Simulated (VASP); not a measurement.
Here is a VASP 6.6.1 calculation.

File INCAR:

```
  PREC = Accurate
  ENCUT = 520
  EDIFF = 1E-6
  ISMEAR = 1
  SIGMA = 0.2
  LREAL = F
  LASPH = T
  NELM = 120
  ALGO = Normal
  ISIF = 2
  LWAVE = F
  LCHARG = F
  ISPIN = 2
  MAGMOM = 1 1 1 0
  LORBIT = 11
  LMAXMIX = 4
  GGA = RP
  IBRION = 2
  NSW = 40
  EDIFFG = -0.01
```

Contents of KPOINTS:

```
regular mesh
0
Gamma
  7 7 7
```

POSCAR

```
Ni3Hg
1.0
    3.7449110000      0.0000000000      0.0000000000
    0.0000000000      3.7449110000      0.0000000000
    0.0000000000      0.0000000000      3.7449110000
Ni Hg
3 1
Direct
    0.9933987000      0.4888431200      0.4968049800
    0.4933987000      0.9888431200      0.4968049800
    0.4933987000      0.4888431200      0.9968049800
    0.0198038900      0.0334706400      0.0095850600
```

Potentials or basis: VASP PAW PBE potentials, release 64 (Ni, Hg).

Run with:

```bash
$ cat potpaw_PBE.64/Ni/POTCAR potpaw_PBE.64/Hg/POTCAR > POTCAR
$ mpirun -np 1 vasp_std > vasp.out
```

(1) Predict the net moment.

(2) Estimate the energy gained by relaxing.

(3) Estimate the site moments.

## Answers

(1) 1.15 μB per cell.

(2) 61.0 meV/atom.

(3) Ni +0.40; Hg -0.01 μB.

Run time: the RPBE relaxation behind this (4 atoms in its input) took 24 min of wall time on one MPI rank of Intel Xeon Platinum 8488C (Sapphire Rapids). The host was shared with other jobs.
